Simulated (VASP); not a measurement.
The system is Ba2HN, space group R-3m.

The structure is trigonal, space group R-3m (No. 166). The conventional cell has a = 4.026 Å, b = 4.026 Å, c = 20.493 Å, α = 90.00°, β = 90.00°, γ = 120.00°. Nearest to Ba lie 3 N at 2.77 Å and 3 H at 3.01 Å. N has 6 Ba at 2.77 Å nearest. H has 6 Ba at 3.01 Å nearest. Farther neighbours and most contacts between anions are not listed.

```xyz
4
Lattice="2.0130 1.1622 6.8310 -2.0130 1.1622 6.8310 0.0000 -2.3244 6.8310" Properties=species:S:1:pos:R:3 pbc="T T T"
Ba    0.0000    0.0000   15.5739
Ba    0.0000    0.0000    4.9191
N     0.0000    0.0000   10.2465
H     0.0000    0.0000    0.0000
```

Method: PBE; plane waves and PAW (Ba_sv_GW, N, H) (VASP 6.6.1). Settings: PAW datasets (Ba_sv_GW, N, H), PAW release PBE 64, 9×9×9 k-mesh, ENCUT 520 eV, ISMEAR 0, SIGMA 0.01 eV.

**Question.** Give the Born effective charge at this level of theory.

Neutrality makes the Born charges add up to zero. Symmetry leaves 3 kinds of site among the 4 atoms, and equivalent atoms share their principal values. Mean Born effective charge: Ba1 2.52, N3 -3.61, H4 -1.43 e.

Born effective charge (e), principal values of the symmetric part by kind of site:

| atom | atoms with these values | low | middle | high | mean |
| --- | --- | --- | --- | --- | --- |
| Ba1 | 2 | 2.07 | 2.75 | 2.75 | 2.52 |
| N3 | 1 | -4.16 | -4.16 | -2.52 | -3.61 |
| H4 | 1 | -1.61 | -1.34 | -1.34 | -1.43 |

In full for Ba1:

```
2.75 0.00 0.00
0.00 2.75 0.00
0.00 0.00 2.07
```

The run (VASP, dielectric response, PBE, Ba2HN, 4 atoms, k-mesh 9×9×9, cutoff 520 eV) took 21 min on 4 MPI ranks of Intel Xeon 6975P-C (Granite Rapids), shared host.

[Lines on the potential files, build, host, timing and source positions are cut from VASP's logs without a mark.]

[Logs are printed without paths, hosts, clocks, repeated set-up lines and the standing remarks that a program may print on its own settings, such as how far it seeks lower states.]

[Hosts, paths, dates, database ids (printed as entryN), source tags and the programs' standing remarks are cut or masked in the printed files.]
